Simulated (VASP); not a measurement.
# Ta3Os (Fm-3m) in VASP: single point with PBEsol

Aim: the single point of Ta3Os with PBEsol.

Everything below comes from runs of VASP 6.6.1. Logs are shortened: lines on timing, memory, paths and dates and some standing lists are left out, and cuts for length are marked.

## 1. The crystal as given

The structure is cubic, space group Fm-3m (No. 225). The conventional cell has a = 6.446 Å, b = 6.446 Å, c = 6.446 Å, α = 90.00°, β = 90.00°, γ = 90.00°. Around Ta (site symmetry -43m) lie 4 Ta at 2.79 Å and 4 Os at 2.79 Å. Ta (site symmetry m-3m) is surrounded by 8 Ta at 2.79 Å. Os (site symmetry m-3m) is surrounded by 8 Ta at 2.79 Å.

The cell comes from a database or a generator and needn't be the stable form of this composition.

## 2. Single point, PBEsol

Contents of INCAR:

```
PREC     = Accurate       # precision mode
ENCUT    = 520            # plane-wave cutoff, eV
EDIFF    = 1E-6           # SCF threshold, eV
ISMEAR   = -1             # smearing method
SIGMA    = 0.1            # smearing width, eV
LREAL    = False          # projectors in reciprocal space
LASPH    = True           # aspherical terms in the spheres
NELM     = 100            # most SCF steps
ALGO     = Fast           # electronic algorithm
ISIF     = 2              # what is computed and relaxed
LWAVE    = False          # write WAVECAR
LCHARG   = False          # write CHGCAR
GGA      = PS             # functional
NBANDS   = 28             # bands
ISYM     = 0
```

Contents of KPOINTS:

```
Automatic mesh
0
Gamma
  8 8 8
  0.5 0.5 0.5
```

Contents of POSCAR:

```
Ta3Os
1.0
    0.0000000000      3.2228180000      3.2228180000
    3.2228180000      0.0000000000      3.2228180000
    3.2228180000      3.2228180000      0.0000000000
Ta Os
3 1
Direct
    0.2500000000      0.2500000000      0.2500000000
    0.7500000000      0.7500000000      0.7500000000
    0.5000000000      0.5000000000      0.5000000000
    0.0000000000      0.0000000000      0.0000000000
```

Potentials or basis: VASP PAW PBE potentials, release 64 (Ta_pv, Os).

Command:

```bash
$ cat potpaw_PBE.64/Ta_pv/POTCAR potpaw_PBE.64/Os/POTCAR > POTCAR
$ mpirun -np 1 vasp_std > vasp.out
```

OUTCAR:

```text
PREC = Accurate
   ENCUT = 520
   EDIFF = 1E-6
   ISMEAR = -1
   LREAL = False
   LASPH = True
   NELM = 100
   ISIF = 2
   GGA = PS
   ISYM = 0

 ion  position               nearest neighbor table
   1  0.250  0.250  0.250-   4 2.79   4 2.79   4 2.79   3 2.79   4 2.79   3 2.79   3 2.79   3 2.79
                             2 3.22   2 3.22   2 3.22   2 3.22   2 3.22   2 3.22
   2  0.750  0.750  0.750-   3 2.79   3 2.79   3 2.79   3 2.79   4 2.79   4 2.79   4 2.79   4 2.79
                             1 3.22   1 3.22   1 3.22   1 3.22   1 3.22   1 3.22
   3  0.500  0.500  0.500-   1 2.79   1 2.79   1 2.79   1 2.79   2 2.79   2 2.79   2 2.79   2 2.79
                             4 3.22   4 3.22   4 3.22   4 3.22   4 3.22   4 3.22
   4  0.000  0.000  0.000-   2 2.79   2 2.79   2 2.79   1 2.79   2 2.79   1 2.79   1 2.79   1 2.79
                             3 3.22   3 3.22   3 3.22   3 3.22   3 3.22   3 3.22

IMPORTANT INFORMATION: All symmetrisations will be switched off!
NOSYMM: (Re-)initialisation of all symmetry stuff for point group C_1.

----------------------------------------------------------------------------------------

                                     Primitive cell

  volume of cell :      66.9480

  direct lattice vectors                    reciprocal lattice vectors
     0.000000000  3.222818000  3.222818000    -0.155143728  0.155143728  0.155143728
     3.222818000  0.000000000  3.222818000     0.155143728 -0.155143728  0.155143728
     3.222818000  3.222818000  0.000000000     0.155143728  0.155143728 -0.155143728

  length of vectors
     4.557752925  4.557752925  4.557752925     0.268716820  0.268716820  0.268716820

  position of ions in fractional coordinates (direct lattice)
     0.250000000  0.250000000  0.250000000
     0.750000000  0.750000000  0.750000000
     0.500000000  0.500000000  0.500000000
     0.000000000  0.000000000  0.000000000

  ion indices of the primitive-cell ions
   primitive index   ion index
                 1           1
                 2           2
                 3           3
                 4           4

----------------------------------------------------------------------------------------

 KPOINTS: Automatic mesh

Automatic generation of k-mesh.
 Grid dimensions read from file:
 generate k-points for:    8    8    8

 Generating k-lattice:

  Cartesian coordinates                     Fractional coordinates (reciprocal lattice)
    -0.019392966  0.019392966  0.019392966     0.125000000  0.000000000  0.000000000
     0.019392966 -0.019392966  0.019392966     0.000000000  0.125000000  0.000000000
     0.019392966  0.019392966 -0.019392966     0.000000000  0.000000000  0.125000000

  Length of vectors
     0.033589602  0.033589602  0.033589602

  Shift w.r.t. Gamma in fractional coordinates (k-lattice)
     0.500000000  0.500000000  0.500000000

 Subroutine IBZKPT returns following result:
 ===========================================

 Found   1024 irreducible k-points:

 Following reciprocal coordinates:
            Coordinates               Weight
  0.062500  0.062500  0.062500      2.000000
  0.062500  0.000000  0.000000      2.000000
  0.000000  0.000000 -0.062500      2.000000
  0.000000  0.062500  0.000000      2.000000
  0.187500  0.062500  0.062500      2.000000
  0.062500  0.187500  0.062500      2.000000
[... 16 lines left out ...]
  0.000000  0.250000 -0.062500      2.000000
  0.250000  0.000000 -0.062500      2.000000
 [... further k-points ...]
   k-points           NKPTS =   1024   k-points in BZ     NKDIM =   1024   number of bands    NBANDS=     28
   number of dos      NEDOS =    301   number of ions     NIONS =      4
   total plane-waves  NPLWV =  46656
   dimension x,y,z NGX =    36 NGY =   36 NGZ =   36
   dimension x,y,z NGXF=    72 NGYF=   72 NGZF=   72
   ions per type =               3   1
   NGX,Y,Z   is equivalent  to a cutoff of  13.13, 13.13, 13.13 a.u.
   NGXF,Y,Z  is equivalent  to a cutoff of  26.26, 26.26, 26.26 a.u.
 SYSTEM =  unknown system
   PREC   = accura    normal or accurate (medium, high low for compatibility)
   ISTART =      0    job   : 0-new  1-cont  2-samecut
   ICHARG =      2    charge: 1-file 2-atom 10-const
   ISPIN  =      1    spin polarized calculation?
   LNONCOLLINEAR =      F non collinear calculations
   LSORBIT =      F    spin-orbit coupling
   LASPH  =      T    aspherical Exc in radial PAW
   ENCUT  =  520.0 eV  38.22 Ry    6.18 a.u.   8.47  8.47  8.47*2*pi/ulx,y,z
   NELM   =    100;   NELMIN=  2; NELMDL= -5     # of ELM steps
   EDIFF  = 0.1E-05   stopping-criterion for ELM
   LREAL  =      F    real-space projection
   EDIFFG = 0.1E-04   stopping-criterion for IOM
   NSW    =      0    number of steps for IOM
   IBRION =     -1    ionic relax: 0-MD 1-quasi-New 2-CG
   NFREE  =      0    steps in history (QN), initial steepest desc. (CG)
   ISIF   =      2    stress and relaxation
   ISYM   =      0    0-nonsym 1-usesym 2-fastsym
   POTIM  = 0.5000    time-step for ionic-motion
   TEBEG  =    0.0;   TEEND  =   0.0 temperature during run
   PSTRESS=    0.0 pullay stress
   NELECT =      41.0000    total number of electrons
   NUPDOWN=      -1.0000    fix difference up-down
   EMIN   =  10.00;   EMAX   =-10.00  energy-range for DOS
   EFERMI =   0.00;   METHOD = LEGACY
   ISMEAR =    -1;   SIGMA  =   0.10  broadening in eV -4-tet -1-fermi 0-gaus
   EFERMI_NEDOS =   21; number of points for ismear=-14 and -15
   IALGO  =     68    algorithm
   IMIX   =      4    mixing-type and parameters
     AMIX     =   0.40;   BMIX     =  1.00
     AMIX_MAG =   1.60;   BMIX_MAG =  1.00
  volume/ion in A,a.u.               =      16.74       112.95
  Fermi-wavevector in a.u.,A,eV,Ry     =   1.390242  2.627176 26.296963  1.932772
  Thomas-Fermi vector in A             =   2.514196
   LORBIT       =      0    0 simple, 1 ext, 2 COOP (PROOUT), +10 PAW based schemes
   GGA     = PS    functional components
   LHFCALC =     F    Hartree Fock is set to
   AEXX    =    0.0000 exact exchange contribution
   IVDW    =     0    specifies the selected vdW correction
   LEPSILON=     F    determine dielectric tensor
   LRPA    =     F    only Hartree local field effects (RPA)
 non-spin polarized calculation
 RMM-DIIS sequential band-by-band and
  energy-cutoff  :      520.00
  volume of cell :       66.95
 maximum number of plane-waves:      1829
 NGX is ok and might be reduce to    36
   NGX = 17   NGY = 17   NGZ = 17

 number of electron      40.9999998 magnetization

 Free energy of the ion-electron system (eV)
  ---------------------------------------------------
  ext. energy  EPLUGINS =         0.00000000
  ---------------------------------------------------
  free energy    TOTEN  =       -50.98396684 eV

  energy without entropy =      -50.91707382  energy(sigma->0) =      -50.95052033

 E-fermi :   6.4383     XC(G=0): -13.1215

 val. band max:        6.4372215113   @ k =   0.0000   0.3125   0.0000
 cond. band min:       6.4390768222   @ k =  -0.3750  -0.0625   0.5000
 fundamental gap:      0.0018553109
 Fermi energy:         6.4383110321

 k-point     1 :       0.0625    0.0625    0.0625
  band No.  band energies     occupation
      1     -27.7538      2.00000
      2     -27.7306      2.00000
      3     -27.7306      2.00000
      4     -27.6769      2.00000
      5     -27.6769      2.00000
      6     -27.6473      2.00000
[... 20 lines left out ...]
     27      11.4234      0.00000
     28      12.2339      0.00000

 k-point     2 :       0.0625    0.0000    0.0000
  band No.  band energies     occupation
      1     -27.7538      2.00000
      2     -27.7306      2.00000
      3     -27.7306      2.00000
      4     -27.6769      2.00000
      5     -27.6769      2.00000
      6     -27.6473      2.00000
[... 20 lines left out ...]
     27      11.3756      0.00000
     28      11.6784      0.00000

 k-point     3 :       0.0000    0.0000   -0.0625
  band No.  band energies     occupation
      1     -27.7538      2.00000
      2     -27.7306      2.00000
      3     -27.7306      2.00000
      4     -27.6769      2.00000
      5     -27.6769      2.00000
      6     -27.6473      2.00000
[... 20 lines left out ...]
     27      11.4376      0.00000
     28      12.1222      0.00000

 k-point     4 :       0.0000    0.0625    0.0000
  band No.  band energies     occupation
      1     -27.7538      2.00000
      2     -27.7306      2.00000
      3     -27.7306      2.00000
      4     -27.6769      2.00000
      5     -27.6769      2.00000
      6     -27.6473      2.00000
[... 20 lines left out ...]
     27      11.5034      0.00000
     28      12.2905      0.00000

 k-point     5 :       0.1875    0.0625    0.0625
  band No.  band energies     occupation
      1     -27.8092      2.00000
      2     -27.7977      2.00000
      3     -27.7373      2.00000
      4     -27.6760      2.00000
      5     -27.6094      2.00000
      6     -27.5798      2.00000
[... 20 lines left out ...]
     27      10.8785      0.00000
     28      10.9394      0.00000

 k-point     6 :       0.0625    0.1875    0.0625
  band No.  band energies     occupation
      1     -27.8092      2.00000
      2     -27.7977      2.00000
      3     -27.7373      2.00000
      4     -27.6760      2.00000
      5     -27.6094      2.00000
      6     -27.5798      2.00000
[... 463 lines left out ...]
      5     -27.5870      2.00000
      6     -27.5355      2.00000
[... 20 lines left out ...]
     27      10.6060      0.00000
     28      10.7698      0.00000

 k-point    22 :       0.0625   -0.2500    0.0000
  band No.  band energies     occupation
      1     -27.8402      2.00000
      2     -27.8294      2.00000
      3     -27.7946      2.00000
      4     -27.6324      2.00000
      5     -27.5870      2.00000
      6     -27.5355      2.00000
[... 20 lines left out ...]
     27      10.6105      0.00000
     28      10.7162      0.00000

 k-point    23 :       0.0000    0.2500   -0.0625
  band No.  band energies     occupation
      1     -27.8402      2.00000
      2     -27.8294      2.00000
      3     -27.7946      2.00000
      4     -27.6324      2.00000
      5     -27.5870      2.00000
      6     -27.5355      2.00000
[... 20 lines left out ...]
     27      10.6636      0.00000
     28      10.7346      0.00000

 k-point    24 :       0.2500    0.0000   -0.0625
  band No.  band energies     occupation
      1     -27.8402      2.00000
      2     -27.8294      2.00000
      3     -27.7946      2.00000
      4     -27.6324      2.00000
      5     -27.5870      2.00000
      6     -27.5355      2.00000
[... 20 lines left out ...]
     27      10.6059      0.00000
     28      10.7066      0.00000

 [... further k-points ...]

------------------------ aborting loop because EDIFF is reached ----------------------------------------

  FORCE on cell =-STRESS in cart. coord.  units (eV):
  Direction    XX          YY          ZZ          XY          YZ          ZX
  --------------------------------------------------------------------------------------
  -------------------------------------------------------------------------------------
  Total       -1.9690268     -1.9690139     -1.9690136     -0.0000079     -0.0000085      0.0000054
  in kB      -47.1221245    -47.1218177    -47.1218098     -0.0001879     -0.0002041      0.0001302
  external PRESSURE =     -47.1219173 kB  Pullay stress =       0.0000000 kB

 VOLUME and BASIS-vectors are now :
 -----------------------------------------------------------------------------
  energy-cutoff  :      520.00
  volume of cell :       66.95
      direct lattice vectors                 reciprocal lattice vectors
     0.000000000  3.222818000  3.222818000    -0.155143728  0.155143728  0.155143728
     3.222818000  0.000000000  3.222818000     0.155143728 -0.155143728  0.155143728
     3.222818000  3.222818000  0.000000000     0.155143728  0.155143728 -0.155143728

 POSITION                                       TOTAL-FORCE (eV/Angst)
 -----------------------------------------------------------------------------------
      1.61141      1.61141      1.61141        -0.000003      0.000000     -0.000000
      4.83423      4.83423      4.83423         0.000004      0.000001      0.000003
      3.22282      3.22282      3.22282        -0.000001     -0.000001     -0.000001
      0.00000      0.00000      0.00000        -0.000000     -0.000000     -0.000001
 -----------------------------------------------------------------------------------
    total drift:                                0.000001     -0.000001     -0.000000

  FREE ENERGIE OF THE ION-ELECTRON SYSTEM (eV)
  ---------------------------------------------------
  free  energy   TOTEN  =       -50.9839668388 eV

  energy  without entropy=      -50.9170738218  energy(sigma->0) =      -50.95052033
```

It took 17 min on 1 thread of Intel Xeon 6975P-C (Granite Rapids), shared host; peak memory 1.6 GiB.

Results:

* Free energy: -50.9840 eV
* Pressure: -4.7 GPa
* Band gap on the k mesh: none (metal or under the smearing width)

Caveat: the PAW data sets were made with another functional, which shifts forces and pressure a little. The run has no spin-orbit coupling, so splittings on Os, Ta are missing.
